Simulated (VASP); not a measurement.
# Ta2O5 (I-42m) in VASP: notebook

Ta2O5 is run at these levels: PBEsol; tasks: single point.

Everything below comes from runs of VASP 6.6.1. Logs are shortened: lines on timing, memory, paths and dates and some standing lists are left out, and cuts for length are marked.

### Step 1. The cell of the first run

It takes space group I-42m (No. 121, tetragonal). The conventional cell has a = 5.101 Å, b = 5.101 Å, c = 9.577 Å, α = 90.00°, β = 90.00°, γ = 90.00°. Within 2.5 Å of Ta (site symmetry 2mm) lie 5 O at 1.87 to 1.90 Å. Within 2.5 Å of O (site symmetry -42m) lie 2 Ta at 1.88 Å. Within 2.6 Å of O (site symmetry m) lie 2 Ta at 1.87 to 1.90 Å and 4 O at 2.57 Å.

### Step 2. Single point, PBEsol (atoms displaced along a vibrational mode, the cell strained)

The input, INCAR:

```
SYSTEM = Ta2O5
PREC = Accurate
ENCUT = 700
EDIFF = 1E-6
ISMEAR = 0
SIGMA = 0.05
LREAL = .False.
LASPH = .True.
NELM = 120
ALGO = Normal
ISIF = 2
LWAVE = .False.
LCHARG = .False.
GGA = PS
NBANDS = 37
GGA_COMPAT = .False.
```

The input, KPOINTS:

```
regular mesh
0
Gamma
  8 8 8
  0 0 0
```

The input, POSCAR:

```
Ta2O5
1.0
   -2.5505482640      2.5505482640      4.7884217886
    2.5505482640     -2.5505482640      4.7884217886
    2.5505482640      2.5505482640     -4.7884217886
Ta O
2 5
Direct
    0.1967529825      0.1967529825      0.0000000000
    0.8032470175      0.8032470175      0.0000000000
    0.0000000000      0.0000000000      0.0000000000
    0.4918875552     -0.0249723018      0.0000000000
   -0.0249723018      0.4918875552      0.0000000000
    0.0249723018      0.0249723018      0.5168598571
    0.5081124448      0.5081124448      0.4831401429
```

Potentials or basis: VASP PAW PBE potentials, release 64 (Ta_sv_GW, O).

Command:

```bash
$ cat potpaw_PBE.64/Ta_sv_GW/POTCAR potpaw_PBE.64/O/POTCAR > POTCAR
$ mpirun -np 1 vasp_std > vasp.out
```

OUTCAR:

```text
SYSTEM = Ta2O5
   PREC = Accurate
   ENCUT = 700
   EDIFF = 1E-6
   ISMEAR = 0
   LREAL = .False.
   LASPH = .True.
   NELM = 120
   ISIF = 2
   GGA = PS

 ion  position               nearest neighbor table
   1  0.197  0.197  0.000-   6 1.87   7 1.87   3 1.88   4 1.90   5 1.90
   2  0.803  0.803  0.000-   4 1.87   5 1.87   3 1.88   7 1.90   6 1.90
   3  0.000  0.000  0.000-   1 1.88   2 1.88
   4  0.492  0.975  0.000-   2 1.87   1 1.90
   5  0.975  0.492  0.000-   2 1.87   1 1.90
   6  0.025  0.025  0.517-   1 1.87   2 1.90
   7  0.508  0.508  0.483-   1 1.87   2 1.90

  LATTYP: Found a body centered tetragonal cell.
 ALAT       =     5.1010965280
 C/A-ratio  =     1.8774088129

  Lattice vectors:

 A1 = (  -2.5505482640,   2.5505482640,   4.7884217886)
 A2 = (   2.5505482640,  -2.5505482640,   4.7884217886)
 A3 = (   2.5505482640,   2.5505482640,  -4.7884217886)

Analysis of symmetry for initial positions (statically):
=====================================================================
 Subroutine PRICEL returns:
 Original cell was already a primitive cell.

 Routine SETGRP: Setting up the symmetry group for a
 body centered tetragonal supercell.

 Subroutine GETGRP returns: Found  8 space group operations
 (whereof  8 operations were pure point group operations)
 out of a pool of 16 trial point group operations.

The static configuration has the point symmetry D_2d.

Analysis of symmetry for dynamics (positions and initial velocities):
=====================================================================
 Subroutine PRICEL returns:
 Original cell was already a primitive cell.

 Routine SETGRP: Setting up the symmetry group for a
 body centered tetragonal supercell.

 Subroutine GETGRP returns: Found  8 space group operations
 (whereof  8 operations were pure point group operations)
 out of a pool of 16 trial point group operations.

The dynamic configuration has the point symmetry D_2d.

 Subroutine INISYM returns: Found  8 space group operations
 (whereof  8 operations are pure point group operations),
 and found     1 'primitive' translations

----------------------------------------------------------------------------------------

                                     Primitive cell

  volume of cell :     124.6004

  direct lattice vectors                    reciprocal lattice vectors
    -2.550548264  2.550548264  4.788421789     0.000000000  0.196036282  0.104418537
     2.550548264 -2.550548264  4.788421789     0.196036282  0.000000000  0.104418537
     2.550548264  2.550548264 -4.788421789     0.196036282  0.196036282  0.000000000

  length of vectors
     5.994962562  5.994962562  5.994962562     0.222111357  0.222111357  0.277237169

  position of ions in fractional coordinates (direct lattice)
     0.196752983  0.196752983  0.000000000
     0.803247017  0.803247017  0.000000000
     0.000000000  0.000000000  0.000000000
     0.491887555  0.975027698  0.000000000
     0.975027698  0.491887555  0.000000000
     0.024972302  0.024972302  0.516859857
     0.508112445  0.508112445  0.483140143

  ion indices of the primitive-cell ions
   primitive index   ion index
                 1           1
                 2           2
                 3           3
                 4           4
                 5           5
                 6           6
                 7           7

----------------------------------------------------------------------------------------

 KPOINTS: regular mesh

Automatic generation of k-mesh.
 Grid dimensions read from file:
 generate k-points for:    8    8    8

 Generating k-lattice:

  Cartesian coordinates                     Fractional coordinates (reciprocal lattice)
     0.000000000  0.024504535  0.013052317     0.125000000 -0.000000000  0.000000000
     0.024504535  0.000000000  0.013052317    -0.000000000  0.125000000  0.000000000
     0.024504535  0.024504535  0.000000000     0.000000000  0.000000000  0.125000000

  Length of vectors
     0.027763920  0.027763920  0.034654646

[... 51 lines left out ...]
 fundamental gap:      1.8764157450
 Fermi energy:         1.7862191557

 k-point     1 :       0.0000    0.0000    0.0000
  band No.  band energies     occupation
      1     -66.4651      2.00000
      2     -66.4610      2.00000
      3     -33.3085      2.00000
      4     -33.2164      2.00000
      5     -33.2164      2.00000
      6     -33.1919      2.00000
[... 29 lines left out ...]
     36       8.5240      0.00000
     37       8.5573      0.00000

 k-point     2 :       0.1250   -0.0000    0.0000
  band No.  band energies     occupation
      1     -66.4650      2.00000
      2     -66.4611      2.00000
      3     -33.3083      2.00000
      4     -33.2180      2.00000
      5     -33.2105      2.00000
      6     -33.1858      2.00000
[... 29 lines left out ...]
     36       8.3676      0.00000
     37       8.8031      0.00000

 k-point     3 :       0.2500   -0.0000    0.0000
  band No.  band energies     occupation
      1     -66.4645      2.00000
      2     -66.4616      2.00000
      3     -33.3083      2.00000
      4     -33.2188      2.00000
      5     -33.1938      2.00000
      6     -33.1716      2.00000
[... 29 lines left out ...]
     36       8.0254      0.00000
     37       8.7769      0.00000

 k-point     4 :       0.3750   -0.0000    0.0000
  band No.  band energies     occupation
      1     -66.4639      2.00000
      2     -66.4622      2.00000
      3     -33.3088      2.00000
      4     -33.2175      2.00000
      5     -33.1697      2.00000
      6     -33.1540      2.00000
[... 29 lines left out ...]
     36       7.8404      0.00000
     37       8.2542      0.00000
[... 683 lines left out ...]
      1     -66.4642      2.00000
      2     -66.4619      2.00000
      3     -33.3079      2.00000
      4     -33.2217      2.00000
      5     -33.2058      2.00000
      6     -33.1477      2.00000
[... 29 lines left out ...]
     36       8.2844      0.00000
     37       8.6219      0.00000

 k-point    23 :       0.2500    0.1250    0.1250
  band No.  band energies     occupation
      1     -66.4638      2.00000
      2     -66.4624      2.00000
      3     -33.3066      2.00000
      4     -33.2219      2.00000
      5     -33.2032      2.00000
      6     -33.1692      2.00000
[... 29 lines left out ...]
     36       7.9915      0.00000
     37       8.3646      0.00000

 k-point    24 :       0.3750    0.1250    0.1250
  band No.  band energies     occupation
      1     -66.4635      2.00000
      2     -66.4627      2.00000
      3     -33.3060      2.00000
      4     -33.2200      2.00000
      5     -33.1990      2.00000
      6     -33.1837      2.00000
[... 29 lines left out ...]
     36       7.6764      0.00000
     37       8.3949      0.00000

 [... further k-points ...]
[... 5 lines left out ...]
  --------------------------------------------------------------------------------------
  -------------------------------------------------------------------------------------
  Total        9.7868365      9.7868365      2.9002180      0.0000000      0.0000000      0.0000000
  in kB      125.8442660    125.8442660     37.2925206      0.0000000      0.0000000      0.0000000
  external PRESSURE =      96.3270175 kB  Pullay stress =       0.0000000 kB

 VOLUME and BASIS-vectors are now :
 -----------------------------------------------------------------------------
  energy-cutoff  :      700.00
  volume of cell :      124.60
      direct lattice vectors                 reciprocal lattice vectors
    -2.550548264  2.550548264  4.788421789     0.000000000  0.196036282  0.104418537
     2.550548264 -2.550548264  4.788421789     0.196036282  0.000000000  0.104418537
     2.550548264  2.550548264 -4.788421789     0.196036282  0.196036282  0.000000000

 POSITION                                       TOTAL-FORCE (eV/Angst)
 -----------------------------------------------------------------------------------
      0.00000      0.00000      1.88427        -0.000000     -0.000000     -1.213606
      0.00000      0.00000      7.69257        -0.000000     -0.000000      1.213606
      0.00000      0.00000      0.00000         0.000000     -0.000000      0.000000
      1.23227     -1.23227      7.02421        -0.094858      0.094858     -0.534307
     -1.23227      1.23227      7.02421         0.094858     -0.094858     -0.534307
      1.31828      1.31828     -2.23579         0.094858      0.094858      0.534307
      1.23227      1.23227      2.55263        -0.094858     -0.094858      0.534307
 -----------------------------------------------------------------------------------
    total drift:                               -0.000000     -0.000000     -0.000001

  FREE ENERGIE OF THE ION-ELECTRON SYSTEM (eV)
  ---------------------------------------------------
  free  energy   TOTEN  =       -75.1698421062 eV

  energy  without entropy=      -75.1698421062  energy(sigma->0) =      -75.16984211
```

Run time: 9.8 min. Hardware: 1 thread of Intel Xeon Platinum 8488C (Sapphire Rapids), shared host; peak memory 0.63 GiB.

What came out:

| Item | Value |
| --- | --- |
| Free energy | -75.1698 eV |
| Pressure | 9.6 GPa |
| Largest force | 1.214 eV/Å |
| Band gap on the k mesh | 1.88 eV (least direct gap 1.88 eV) |

Forces on the atoms (eV/Å):
```
Ta   0.000  0.000 -1.214
Ta   0.000  0.000  1.214
O    0.000  0.000  0.000
O   -0.095  0.095 -0.534
O    0.095 -0.095 -0.534
O    0.095  0.095  0.534
O   -0.095 -0.095  0.534
```

Caveat: the cell differs from its parent crystal (atoms displaced along a vibrational mode, the cell strained); the stress differs along the axes, from 4 to 13 GPa; the PAW data sets were made with another functional, which shifts forces and pressure a little; spin-orbit coupling is left out, which moves the levels of the heavy elements. A k mesh can miss the band edges.

### Step 3. Single point, PBEsol (atoms displaced along a vibrational mode, the cell strained)

The input, INCAR:

```
SYSTEM = Ta2O5
  ALGO = Normal
  EDIFF = 1E-6
  ENCUT = 520
  GGA = PS
  ISIF = 2
  ISMEAR = 0
  LASPH = .True.
  LCHARG = .False.
  LREAL = .False.
  LWAVE = .False.
  NBANDS = 35
  NELM = 80
  PREC = Accurate
  SIGMA = 0.05
```

The input, KPOINTS:

```
k-points
0
Gamma
  8 8 8
  0 0 0
```

Edit POSCAR of step 2 so:

```diff
@@ -2,5 +2,5 @@
 1.0
-   -2.5505482640      2.5505482640      4.7884217886
-    2.5505482640     -2.5505482640      4.7884217886
-    2.5505482640      2.5505482640     -4.7884217886
+   -2.5156954006      2.5156954006      4.7884217886
+    2.5156954006     -2.5156954006      4.7884217886
+    2.5156954006      2.5156954006     -4.7884217886
 Ta O
```

Potentials or basis: VASP PAW PBE potentials, release 64 (Ta_pv, O).

Command:

```bash
$ cat potpaw_PBE.64/Ta_pv/POTCAR potpaw_PBE.64/O/POTCAR > POTCAR
$ mpirun -np 1 vasp_std > vasp.out
```

Wall time 3.1 min (1 thread of Intel Xeon 6975P-C (Granite Rapids), shared host); peak memory 0.44 GiB.

Results (log left out):

* Free energy: -69.5465 eV
* Pressure: 17.1 GPa
* Largest force: 2.226 eV/Å
* Band gap on the k mesh: 1.89 eV (least direct gap 1.90 eV)

Forces on the atoms (eV/Å):
```
Ta   0.000  0.000 -2.226
Ta   0.000  0.000  2.226
O    0.000  0.000  0.000
O   -0.127  0.127 -0.749
O    0.127 -0.127 -0.749
O    0.127  0.127  0.749
O   -0.127 -0.127  0.749
```

Stress tensor (GPa, compression positive):
```
22.35  0.00  0.00
 0.00 22.35  0.00
 0.00  0.00  6.61
```

Levels at points of the mesh, in eV from the valence-band top:
```tsv
k point	band 23	band 24	band 25	band 26	band 27	band 28	band 29	band 30
(0.00, 0.00, 0.00)	-1.83	-1.35	-1.35	-0.01	1.89	2.86	2.86	3.10
(0.50, 0.00, 0.00)	-2.64	-2.12	-0.87	-0.86	3.44	3.78	4.64	4.82
(0.50, 0.50, 0.00)	-2.57	-2.53	-1.97	-1.94	2.74	4.51	4.58	5.34
(0.50, 0.50, 0.50)	-1.73	-1.35	-1.35	0.00	2.02	4.51	4.51	5.40
```

Caveat: the cell differs from its parent crystal (atoms displaced along a vibrational mode, the cell strained); the stress differs along the axes, from 7 to 22 GPa; the PAW data sets were made with another functional, which shifts forces and pressure a little; spin-orbit coupling is left out, which moves the levels of the heavy elements. A k mesh can miss the band edges.

### Step 4. Single point, PBEsol (atoms displaced along a vibrational mode, the cell strained)

The input, INCAR:

```
ALGO     = Normal         # electronic algorithm
EDIFF    = 1E-6           # SCF threshold, eV
ENCUT    = 520            # plane-wave cutoff, eV
GGA      = PS             # functional
ISIF     = 2              # what is computed and relaxed
ISMEAR   = 0              # smearing method
LASPH    = True           # aspherical terms in the spheres
LCHARG   = False          # write CHGCAR
LREAL    = False          # projectors in reciprocal space
LWAVE    = False          # write WAVECAR
NBANDS   = 35             # bands
NELM     = 100            # most SCF steps
PREC     = Accurate       # precision mode
SIGMA    = 0.05           # smearing width, eV
```

The input, KPOINTS:

```
k-points
0
Gamma
  8 8 8
```

The input, POSCAR:

```
Ta2O5
1.0
   -2.5156954006      2.5156954006      4.7884217886
    2.5156954006     -2.5156954006      4.7884217886
    2.5156954006      2.5156954006     -4.7884217886
Ta O
2 5
Direct
    0.1967529825      0.1967529825      0.0000000000
    0.8032470175      0.8032470175      0.0000000000
    0.0000000000      0.0000000000      0.0000000000
    0.4756579021     -0.0749315692      0.0000000000
   -0.0749315692      0.4756579021      0.0000000000
    0.0749315692      0.0749315692      0.5505894714
    0.5243420979      0.5243420979      0.4494105286
```

Command:

```bash
$ cat potpaw_PBE.64/Ta_pv/POTCAR potpaw_PBE.64/O/POTCAR > POTCAR
$ mpirun -np 1 vasp_std > vasp.out
```

Run time: 3.1 min. Hardware: 1 thread of Intel Xeon 6975P-C (Granite Rapids), shared host; peak memory 0.44 GiB.

It converged, with:

```
Free energy            : -70.5084 eV
Pressure               : 2.3 GPa
Largest force          : 0.835 eV/Å
Band gap on the k mesh : 2.70 eV (least direct gap 2.76 eV)
```

Forces on the atoms (eV/Å):
```
Ta   0.000  0.000  0.835
Ta   0.000  0.000 -0.835
O    0.000  0.000  0.000
O   -0.160  0.160 -0.084
O    0.160 -0.160 -0.084
O    0.160  0.160  0.084
O   -0.160 -0.160  0.084
```

Stress tensor (GPa, compression positive):
```
2.02 0.00 0.00
0.00 2.02 0.00
0.00 0.00 2.83
```

Levels at points of the mesh, in eV from the valence-band top:
```
           k point  band 24  band 25  band 26  band 27  band 28  band 29
(0.00, 0.00, 0.00)    -0.59    -0.59    -0.06     2.70     4.77     5.04
(0.50, 0.00, 0.00)    -1.12    -0.52    -0.43     3.55     3.72     4.87
(0.50, 0.50, 0.00)    -1.67    -0.73    -0.62     4.60     4.62     5.21
(0.50, 0.50, 0.50)    -0.78    -0.78     0.00     2.81     4.42     4.42
```

Caveat: the cell differs from its parent crystal (atoms displaced along a vibrational mode, the cell strained); the PAW data sets were made with another functional, which shifts forces and pressure a little; spin-orbit coupling is left out, which moves the levels of the heavy elements.

### Step 5. Single point, PBEsol (atoms displaced along a vibrational mode, the cell strained)

The input, INCAR:

```
PREC = Accurate
ENCUT = 520
EDIFF = 1E-7
ISMEAR = 0
SIGMA = 0.05
LREAL = False
LASPH = True
NELM = 60
ALGO = Normal
ISIF = 2
LWAVE = False
LCHARG = True
GGA = PS
LELF = True
LVHAR = True
NBANDS = 35
```

The input, KPOINTS:

```
Automatic mesh
0
Gamma
  8 8 8
```

The input, POSCAR:

```
Ta2O5
1.0
   -2.5156954006      2.5156954006      4.7884217886
    2.5156954006     -2.5156954006      4.7884217886
    2.5156954006      2.5156954006     -4.7884217886
Ta O
2 5
Direct
    0.1967529825      0.1967529825      0.0000000000
    0.8032470175      0.8032470175      0.0000000000
    0.0000000000      0.0000000000      0.0000000000
    0.4837703469     -0.0499592674      0.0000000000
   -0.0499592674      0.4837703469      0.0000000000
    0.0499592674      0.0499592674      0.5337296143
    0.5162296531      0.5162296531      0.4662703857
```

Command:

```bash
$ cat potpaw_PBE.64/Ta_pv/POTCAR potpaw_PBE.64/O/POTCAR > POTCAR
$ mpirun -np 1 vasp_std > vasp.out
```

Wall time 3.6 min (1 thread of Intel Xeon 6975P-C (Granite Rapids), shared host); peak memory 0.43 GiB.

It converged, with:

```yaml
Free_energy: -70.1334 eV
Pressure: 10.8 GPa
Largest_force: 0.837 eV/Å
Band_gap_on_the_k_mesh: 2.29 eV (least direct gap 2.32 eV)
```

Forces on the atoms (eV/Å):
```
Ta   0.000  0.000 -0.824
Ta   0.000  0.000  0.824
O    0.000  0.000  0.000
O   -0.174  0.174 -0.800
O    0.174 -0.174 -0.800
O    0.174  0.174  0.800
O   -0.174 -0.174  0.800
```

Stress tensor (GPa, compression positive):
```
13.25  0.00  0.00
 0.00 13.25  0.00
 0.00  0.00  5.94
```

Levels at points of the mesh, in eV from the valence-band top:
```tsv
k point	band 22	band 23	band 24	band 25	band 26	band 27	band 28	band 29	band 30	band 31
(0.00, 0.00, 0.00)	-2.04	-2.01	-1.06	-1.06	-0.03	2.29	4.11	4.11	4.18	4.89
(0.50, 0.00, 0.00)	-2.20	-1.82	-1.65	-0.68	-0.64	3.50	3.51	4.75	5.09	5.30
(0.50, 0.50, 0.00)	-2.44	-2.19	-2.17	-1.37	-1.32	3.78	4.86	5.22	5.34	5.42
(0.50, 0.50, 0.50)	-1.67	-1.67	-1.15	-1.15	0.00	2.41	4.79	4.79	5.86	6.22
```

Caveat: the cell differs from its parent crystal (atoms displaced along a vibrational mode, the cell strained); the stress differs along the axes, from 6 to 13 GPa; the PAW data sets were made with another functional, which shifts forces and pressure a little; spin-orbit coupling is left out, which moves the levels of the heavy elements. A k mesh can miss the band edges.

### Step 6. The runs side by side

| potentials or basis | cell | cutoff (eV) | gap on the mesh (eV) | pressure (GPa) | largest force (eV/Å) |
| --- | --- | --- | --- | --- | --- |
| VASP PAW PBE potentials, release 64 (Ta_sv_GW, O) | a = 5.995 Å, angles 129.6, 129.6, 74.0°, 7 atoms, atomic positions A | 700 | 1.88 | 9.6 | 1.21 |
| VASP PAW PBE potentials, release 64 (Ta_pv, O) | a = 5.965 Å, angles 130.1, 130.1, 73.2°, 7 atoms, atomic positions A | 520 | 1.89 | 17.1 | 2.23 |
| VASP PAW PBE potentials, release 64 (Ta_pv, O) | a = 5.965 Å, angles 130.1, 130.1, 73.2°, 7 atoms, atomic positions B | 520 | 2.70 | 2.3 | 0.83 |
| VASP PAW PBE potentials, release 64 (Ta_pv, O) | a = 5.965 Å, angles 130.1, 130.1, 73.2°, 7 atoms, atomic positions C | 520 | 2.29 | 10.8 | 0.84 |

Alike in all rows: task single point; level PBEsol; no spin polarisation; k mesh 8 × 8 × 8; smearing gaussian 0.05 eV.

Caveats: the PAW data sets were made with another functional, which shifts forces and pressure a little; spin-orbit coupling is left out, which moves the levels of the heavy elements; the stress differs along the axes, from 4 to 13 GPa (at least some runs); the stress differs along the axes, from 7 to 22 GPa (at least some runs); the stress differs along the axes, from 6 to 13 GPa (at least some runs).

Total energies depend on the potentials used, so only differences within one code and one set of settings carry meaning.
